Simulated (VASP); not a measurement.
# AgB2 (P6/mmm) in VASP: further runs

Runs on AgB2. Level: r2SCAN. Tasks: single point.

Program: VASP 6.6.1. These are calculated values, not measurements. Logs are shortened: lines on timing, memory, paths and dates and some standing lists are left out, and cuts for length are marked.

### 1 Starting point

The structure is hexagonal, space group P6/mmm (No. 191). The conventional cell has a = 3.000 Å, b = 3.000 Å, c = 3.240 Å, α = 90.00°, β = 90.00°, γ = 120.00°. Ag (site symmetry 6/mmm) is surrounded by 12 B at 2.37 Å. B (site symmetry -6m2) has 3 B at 1.73 Å as nearest neighbours.

### 2 Single point, r2SCAN

Contents of INCAR:

```
SYSTEM = AgB2
PREC = Accurate
ENCUT = 460
EDIFF = 1E-5
ISMEAR = 0
SIGMA = 0.05
LREAL = .False.
LASPH = .True.
NELM = 100
ALGO = Normal
ISIF = 2
LWAVE = .False.
LCHARG = .False.
METAGGA = R2SCAN
LMIXTAU = .True.
ADDGRID = .False.
```

Contents of KPOINTS:

```
regular mesh
0
Gamma
  4 4 3
  0 0 0
```

Contents of POSCAR:

```
AgB2
1.0
    3.0000000000      0.0000000000      0.0000000000
   -1.5000000000      2.5980762114      0.0000000000
    0.0000000000      0.0000000000      3.2400000000
Ag B
1 2
Direct
    0.0172000000      0.0014340000     -0.0107780000
    0.6537670000      0.3220700000      0.4709270000
    0.3421410000      0.7037590000      0.5156140000
```

Potentials or basis: VASP PAW PBE potentials, release 64 (Ag, B).

Command:

```console
$ cat potpaw_PBE.64/Ag/POTCAR potpaw_PBE.64/B/POTCAR > POTCAR
$ mpirun -np 1 vasp_std > vasp.out
```

OUTCAR:

```text
SYSTEM = AgB2
   PREC = Accurate
   ENCUT = 460
   EDIFF = 1E-5
   ISMEAR = 0
   LREAL = .False.
   LASPH = .True.
   NELM = 100
   ISIF = 2
   METAGGA = R2SCAN

 Found     26 irreducible k-points:

 Following reciprocal coordinates:
            Coordinates               Weight
  0.000000  0.000000  0.000000      1.000000
  0.250000 -0.000000  0.000000      2.000000
  0.000000  0.250000  0.000000      2.000000
 -0.250000  0.250000  0.000000      2.000000
  0.500000 -0.000000  0.000000      1.000000
  0.000000  0.500000  0.000000      1.000000
   k-points           NKPTS =     26   k-points in BZ     NKDIM =     26   number of bands    NBANDS=     12
   number of dos      NEDOS =    301   number of ions     NIONS =      3
   total plane-waves  NPLWV =  13824
   dimension x,y,z NGX =    24 NGY =   24 NGZ =   24
   dimension x,y,z NGXF=    48 NGYF=   48 NGZF=   48
   ions per type =               1   2
   NGX,Y,Z   is equivalent  to a cutoff of  13.30, 13.30, 12.31 a.u.
   NGXF,Y,Z  is equivalent  to a cutoff of  26.60, 26.60, 24.63 a.u.
 SYSTEM =  AgB2
   PREC   = accura    normal or accurate (medium, high low for compatibility)
   ISTART =      0    job   : 0-new  1-cont  2-samecut
   ICHARG =      2    charge: 1-file 2-atom 10-const
   ISPIN  =      1    spin polarized calculation?
   LNONCOLLINEAR =      F non collinear calculations
   LSORBIT =      F    spin-orbit coupling
   LASPH  =      T    aspherical Exc in radial PAW
   ENCUT  =  460.0 eV  33.81 Ry    5.81 a.u.   5.25  5.25  5.67*2*pi/ulx,y,z
   NELM   =    100;   NELMIN=  2; NELMDL= -5     # of ELM steps
   EDIFF  = 0.1E-04   stopping-criterion for ELM
   LREAL  =      F    real-space projection
   EDIFFG = 0.1E-03   stopping-criterion for IOM
   NSW    =      0    number of steps for IOM
   IBRION =     -1    ionic relax: 0-MD 1-quasi-New 2-CG
   NFREE  =      0    steps in history (QN), initial steepest desc. (CG)
   ISIF   =      2    stress and relaxation
   ISYM   =      2    0-nonsym 1-usesym 2-fastsym
   POTIM  = 0.5000    time-step for ionic-motion
   TEBEG  =    0.0;   TEEND  =   0.0 temperature during run
   PSTRESS=    0.0 pullay stress
   NELECT =      17.0000    total number of electrons
   NUPDOWN=      -1.0000    fix difference up-down
   EMIN   =  10.00;   EMAX   =-10.00  energy-range for DOS
   EFERMI =   0.00;   METHOD = LEGACY
   ISMEAR =     0;   SIGMA  =   0.05  broadening in eV -4-tet -1-fermi 0-gaus
   EFERMI_NEDOS =   21; number of points for ismear=-14 and -15
   IALGO  =     38    algorithm
   IMIX   =      4    mixing-type and parameters
     AMIX     =   0.40;   BMIX     =  1.00
     AMIX_MAG =   1.60;   BMIX_MAG =  1.00
  volume/ion in A,a.u.               =       8.42        56.81
  Fermi-wavevector in a.u.,A,eV,Ry     =   1.434779  2.711340 28.008838  2.058591
  Thomas-Fermi vector in A             =   2.554150
   LORBIT       =      0    0 simple, 1 ext, 2 COOP (PROOUT), +10 PAW based schemes
   METAGGA = R2SCAN    functional components
   LHFCALC =     F    Hartree Fock is set to
   AEXX    =    0.0000 exact exchange contribution
   IVDW    =     0    specifies the selected vdW correction
   LEPSILON=     F    determine dielectric tensor
   LRPA    =     F    only Hartree local field effects (RPA)
 non-spin polarized calculation
 Gauss-broadening in eV      SIGMA  =   0.05
  energy-cutoff  :      460.00
  volume of cell :       25.25
 maximum number of plane-waves:       571
 NGX is ok and might be reduce to    24
   NGX = 11   NGY = 11   NGZ = 11

 number of electron      17.0000003 magnetization

 Free energy of the ion-electron system (eV)
  ---------------------------------------------------
  ext. energy  EPLUGINS =         0.00000000
  ---------------------------------------------------
  free energy    TOTEN  =       -32.87952262 eV

  energy without entropy =      -32.87381099  energy(sigma->0) =      -32.87666680

 E-fermi :  10.4825     XC(G=0): -14.2681

 val. band max:       10.4578362841   @ k =  -0.2500   0.2500   0.3333
 cond. band min:      10.4855119386   @ k =   0.2500  -0.0000   0.0000
 fundamental gap:      0.0276756545
 Fermi energy:        10.4825118921

 k-point     1 :       0.0000    0.0000    0.0000
  band No.  band energies     occupation
      1      -4.5241      2.00000
      2       3.3310      2.00000
      3       3.7120      2.00000
      4       3.9037      2.00000
      5       5.3516      2.00000
      6       5.4818      2.00000
      7       7.3648      2.00000
      8      10.9471      0.00000
      9      12.6248      0.00000
     10      15.4338      0.00000
     11      16.4179      0.00000
     12      17.4453      0.00000

 k-point     2 :       0.2500   -0.0000    0.0000
  band No.  band energies     occupation
      1      -3.2851      2.00000
      2       2.8324      2.00000
      3       3.6225      2.00000
      4       3.7776      2.00000
      5       4.5543      2.00000
      6       5.2953      2.00000
      7       8.2154      2.00000
      8       9.2954      2.00000
      9      10.4855      0.93238
     10      16.0474      0.00000
     11      17.1662      0.00000
     12      19.1988      0.00000

 k-point     3 :       0.0000    0.2500    0.0000
  band No.  band energies     occupation
      1      -3.3204      2.00000
      2       2.7036      2.00000
      3       3.6434      2.00000
      4       3.9563      2.00000
      5       4.6681      2.00000
      6       5.2248      2.00000
      7       8.1879      2.00000
      8       9.4995      2.00000
      9      10.2257      2.00000
     10      16.0578      0.00000
     11      17.6248      0.00000
     12      19.1048      0.00000

 k-point     4 :      -0.2500    0.2500    0.0000
  band No.  band energies     occupation
      1      -3.2842      2.00000
      2       2.8353      2.00000
      3       3.6418      2.00000
      4       3.7722      2.00000
      5       4.5379      2.00000
      6       5.3053      2.00000
      7       8.2309      2.00000
      8       9.2274      2.00000
      9      10.4889      0.85639
     10      16.0523      0.00000
     11      17.2240      0.00000
     12      19.2122      0.00000

 k-point     5 :       0.5000   -0.0000    0.0000
  band No.  band energies     occupation
      1      -0.2720      2.00000
      2       0.1189      2.00000
      3       2.9084      2.00000
      4       3.3337      2.00000
      5       5.1205      2.00000
      6       5.9865      2.00000
      7       7.0422      2.00000
      8       7.2612      2.00000
      9      13.9758      0.00000
     10      15.1062      0.00000
     11      17.1018      0.00000
     12      17.6056      0.00000

 k-point     6 :       0.0000    0.5000    0.0000
  band No.  band energies     occupation
      1      -0.7221      2.00000
      2       0.3912      2.00000
      3       3.1332      2.00000
      4       3.4225      2.00000
      5       5.0415      2.00000
      6       5.9787      2.00000
      7       7.1935      2.00000
      8       7.4511      2.00000
      9      12.8655      0.00000
     10      15.5890      0.00000
     11      17.4007      0.00000
     12      17.6310      0.00000

 [... further k-points ...]
[... 5 lines left out ...]
  --------------------------------------------------------------------------------------
  -------------------------------------------------------------------------------------
  Total        6.1052743      8.2007711     13.1356934     -0.0066604      0.1729126      0.0463125
  in kB      387.3446973    520.2919699    833.3845293     -0.4225668     10.9703122      2.9382625
  external PRESSURE =     580.3403988 kB  Pullay stress =       0.0000000 kB

 VOLUME and BASIS-vectors are now :
 -----------------------------------------------------------------------------
  energy-cutoff  :      460.00
  volume of cell :       25.25
      direct lattice vectors                 reciprocal lattice vectors
     3.000000000  0.000000000  0.000000000     0.333333333  0.192450090  0.000000000
    -1.500000000  2.598076211  0.000000000     0.000000000  0.384900179  0.000000000
     0.000000000  0.000000000  3.240000000     0.000000000  0.000000000  0.308641975

 POSITION                                       TOTAL-FORCE (eV/Angst)
 -----------------------------------------------------------------------------------
      0.04945      0.00373      3.20508        -0.202171      0.044600      0.227069
      1.47820      0.83676      1.52580         0.278050      1.368878      0.881910
     -0.02922      1.82842      1.67059        -0.075878     -1.413478     -1.108978
 -----------------------------------------------------------------------------------
    total drift:                                0.000054      0.000056     -0.000175

  FREE ENERGIE OF THE ION-ELECTRON SYSTEM (eV)
  ---------------------------------------------------
  free  energy   TOTEN  =       -32.8795226156 eV

  energy  without entropy=      -32.8738109878  energy(sigma->0) =      -32.87666680
```

Wall time 12 s (1 thread of Intel Xeon 6975P-C (Granite Rapids), shared host); peak memory 0.14 GiB.

The run converged, but some of its settings lie outside the range that counts as converged, so its numbers aren't taken as properties of the crystal.

Results:

```
Free energy            : -32.8795 eV
Pressure               : 58.0 GPa
Largest force          : 1.798 eV/Å
Band gap on the k mesh : none (metal or under the smearing width)
```

Caveat: the k mesh is coarse (spacing up to 0.65 Å⁻¹), so the values aren't converged; the PAW data sets were made with another functional, which shifts forces and pressure a little.

### 3 Single point, r2SCAN

Changes to INCAR since step 2:

```diff
@@ -3,3 +3,3 @@
 ENCUT = 460
-EDIFF = 1E-5
+EDIFF = 1E-6
 ISMEAR = 0
@@ -15,2 +15,2 @@
 LMIXTAU = .True.
-ADDGRID = .False.
+ADDGRID = .True.
```

KPOINTS is that of step 2.

Contents of POSCAR:

```
AgB2
1.0
    3.0000000000      0.0000000000      0.0000000000
   -1.5000000000      2.5980762114      0.0000000000
    0.0000000000      0.0000000000      3.2400000000
Ag B
1 2
Direct
    0.0000000000      0.0000000000      0.0000000000
    0.6666666667      0.3333333333      0.5000000000
    0.3333333333      0.6666666667      0.5000000000
```

Potentials or basis: VASP PAW PBE potentials, release 64 (Ag, B).

Command:

```console
$ cat potpaw_PBE.64/Ag/POTCAR potpaw_PBE.64/B/POTCAR > POTCAR
$ mpirun -np 1 vasp_std > vasp.out
```

Run time: 11 s. Hardware: 1 thread of Intel Xeon 6975P-C (Granite Rapids), shared host; peak memory 0.2 GiB.

These settings aren't checked as converged: the numbers below hold their error.

Results:

```yaml
Free_energy: -32.9931 eV
Pressure: 54.3 GPa
Band_gap_on_the_k_mesh: none (metal or under the smearing width)
```

Caveat: the k mesh is coarse (spacing up to 0.65 Å⁻¹), so the values aren't converged; the pressure on the cell as given is tens of GPa; the PAW data sets were made with another functional, which shifts forces and pressure a little.

### 4 Single point, r2SCAN

INCAR is that of step 3.

KPOINTS is that of step 3.

Contents of POSCAR:

```
AgB2
1.0
    3.0000000000      0.0000000000      0.0000000000
   -1.5000000000      2.5980762114      0.0000000000
    0.0000000000      0.0000000000      3.2400000000
Ag B
1 2
Direct
    0.0172000000      0.0014340000     -0.0107780000
    0.6537670000      0.3220700000      0.4709270000
    0.3421410000      0.7037590000      0.5156140000
```

Command:

```console
$ cat potpaw_PBE.64/Ag/POTCAR potpaw_PBE.64/B/POTCAR > POTCAR
$ mpirun -np 1 vasp_std > vasp.out
```

Run time: 15 s. Hardware: 1 thread of Intel Xeon 6975P-C (Granite Rapids), shared host; peak memory 0.21 GiB.

The run converged, but some of its settings lie outside the range that counts as converged, so its numbers aren't taken as properties of the crystal.

What came out:

```
Free energy            : -32.8795 eV
Pressure               : 57.9 GPa
Largest force          : 1.798 eV/Å
Band gap on the k mesh : none (metal or under the smearing width)
```

Caveat: the k mesh is coarse (spacing up to 0.65 Å⁻¹), so the values aren't converged; the PAW data sets were made with another functional, which shifts forces and pressure a little.

### 5 Single point, r2SCAN

Changes to INCAR since step 4:

```diff
@@ -7,3 +7,3 @@
 LREAL = .False.
-LASPH = .True.
+LASPH = .False.
 NELM = 100
@@ -15,2 +15,2 @@
 LMIXTAU = .True.
-ADDGRID = .True.
+ADDGRID = .False.
```

KPOINTS is that of step 4.

Contents of POSCAR:

```
AgB2
1.0
    3.0000000000      0.0000000000      0.0000000000
   -1.5000000000      2.5980762114      0.0000000000
    0.0000000000      0.0000000000      3.2400000000
Ag B
1 2
Direct
    0.0000000000      0.0000000000      0.0000000000
    0.6666666667      0.3333333333      0.5000000000
    0.3333333333      0.6666666667      0.5000000000
```

Potentials or basis: VASP PAW PBE potentials, release 64 (Ag, B).

Command:

```console
$ cat potpaw_PBE.64/Ag/POTCAR potpaw_PBE.64/B/POTCAR > POTCAR
$ mpirun -np 1 vasp_std > vasp.out
```

OUTCAR:

```text
SYSTEM = AgB2
   PREC = Accurate
   ENCUT = 460
   EDIFF = 1E-6
   ISMEAR = 0
   LREAL = .False.
   LASPH = .False.
   NELM = 100
   ISIF = 2
   METAGGA = R2SCAN
     LASPH = .TRUE.)

 Found      8 irreducible k-points:

 Following reciprocal coordinates:
            Coordinates               Weight
  0.000000  0.000000  0.000000      1.000000
  0.250000 -0.000000  0.000000      6.000000
  0.500000 -0.000000  0.000000      3.000000
  0.250000  0.250000  0.000000      6.000000
  0.000000  0.000000  0.333333      2.000000
  0.250000 -0.000000  0.333333     12.000000
[... 163 lines left out ...]
     12      21.7758      0.00000

 [... further k-points ...]
[... 5 lines left out ...]
  --------------------------------------------------------------------------------------
  -------------------------------------------------------------------------------------
  Total        6.1759878      6.1759878     13.4440470      0.0000000     -0.0000000      0.0000000
  in kB      391.8310625    391.8310625    852.9478003      0.0000000     -0.0000000      0.0000000
  external PRESSURE =     545.5366418 kB  Pullay stress =       0.0000000 kB

 VOLUME and BASIS-vectors are now :
 -----------------------------------------------------------------------------
  energy-cutoff  :      460.00
  volume of cell :       25.25
      direct lattice vectors                 reciprocal lattice vectors
     3.000000000  0.000000000  0.000000000     0.333333333  0.192450090  0.000000000
    -1.500000000  2.598076211  0.000000000     0.000000000  0.384900179  0.000000000
     0.000000000  0.000000000  3.240000000     0.000000000  0.000000000  0.308641975

 POSITION                                       TOTAL-FORCE (eV/Angst)
 -----------------------------------------------------------------------------------
      0.00000      0.00000      0.00000         0.000000      0.000000      0.000000
      1.50000      0.86603      1.62000         0.000000      0.000000      0.000000
     -0.00000      1.73205      1.62000        -0.000000     -0.000000      0.000000
 -----------------------------------------------------------------------------------
    total drift:                               -0.000000      0.000000      0.000000

  FREE ENERGIE OF THE ION-ELECTRON SYSTEM (eV)
  ---------------------------------------------------
  free  energy   TOTEN  =       -32.9848706176 eV

  energy  without entropy=      -32.9771354328  energy(sigma->0) =      -32.98100303
```

OSZICAR:

```text
N       E                     dE             d eps       ncg     rms          rms(c)
DAV:   1     0.495755569860E+02    0.49576E+02   -0.74873E+03   192   0.121E+03
DAV:   2    -0.384749694795E+02   -0.88051E+02   -0.82788E+02   208   0.263E+02
DAV:   3    -0.406697753235E+02   -0.21948E+01   -0.21313E+01   228   0.444E+01
DAV:   4    -0.406830965843E+02   -0.13321E-01   -0.13311E-01   224   0.348E+00
DAV:   5    -0.406832197541E+02   -0.12317E-03   -0.12316E-03   224   0.331E-01    0.195E+01
DAV:   6    -0.332639675983E+02    0.74193E+01   -0.18272E+01   196   0.701E+01    0.202E+01
DAV:   7    -0.330473757106E+02    0.21659E+00   -0.19216E+00   208   0.224E+01    0.913E+00
DAV:   8    -0.329802179096E+02    0.67158E-01   -0.21185E-01   204   0.533E+00    0.194E+00
DAV:   9    -0.329847783828E+02   -0.45605E-02   -0.90051E-03   220   0.136E+00    0.699E-01
DAV:  10    -0.329819184616E+02    0.28599E-02   -0.13448E-02   196   0.164E+00    0.490E-01
DAV:  11    -0.329844065405E+02   -0.24881E-02   -0.41505E-03   208   0.886E-01    0.674E-02
DAV:  12    -0.329848219049E+02   -0.41536E-03   -0.60694E-04   212   0.331E-01    0.470E-02
DAV:  13    -0.329847920112E+02    0.29894E-04   -0.13403E-04   212   0.135E-01    0.278E-02
DAV:  14    -0.329848627611E+02   -0.70750E-04   -0.75806E-05   216   0.108E-01    0.420E-03
DAV:  15    -0.329848714525E+02   -0.86913E-05   -0.68754E-06   224   0.354E-02    0.382E-03
DAV:  16    -0.329848706176E+02    0.83488E-06   -0.48820E-07   132   0.858E-03
   1 F= -.32984871E+02 E0= -.32981003E+02  d E =-.773518E-02
```

stdout:

```text
POSCAR found type information on POSCAR AgB
 POSCAR found :  2 types and       3 ions
 scaLAPACK will be used
 -----------------------------------------------------------------------------
|                                                                             |
|                                                                             |
|     You enforced a specific xc type in the INCAR file but a different       |
|     I HOPE YOU KNOW WHAT YOU ARE DOING!                                     |
|                                                                             |
 -----------------------------------------------------------------------------

 LDA part: xc-table for (None), standard interpolation
 POSCAR, INCAR and KPOINTS ok, starting setup
 FFT: planning ... GRIDC
 FFT: planning ... GRID_SOFT
 FFT: planning ... GRID
 WAVECAR not read
 entering main loop
```

Run time: 4.2 s. Hardware: 1 thread of Intel Xeon 6975P-C (Granite Rapids), shared host; peak memory 0.13 GiB.

The run converged, but some of its settings lie outside the range that counts as converged, so its numbers aren't taken as properties of the crystal.

What came out:

| Quantity | Value |
| --- | --- |
| Free energy | -32.9849 eV |
| Pressure | 54.6 GPa |
| Band gap on the k mesh | none (metal or under the smearing width) |

Caveat: the k mesh is coarse (spacing up to 0.65 Å⁻¹), so the values aren't converged; the pressure on the cell as given is tens of GPa; the PAW data sets were made with another functional, which shifts forces and pressure a little.
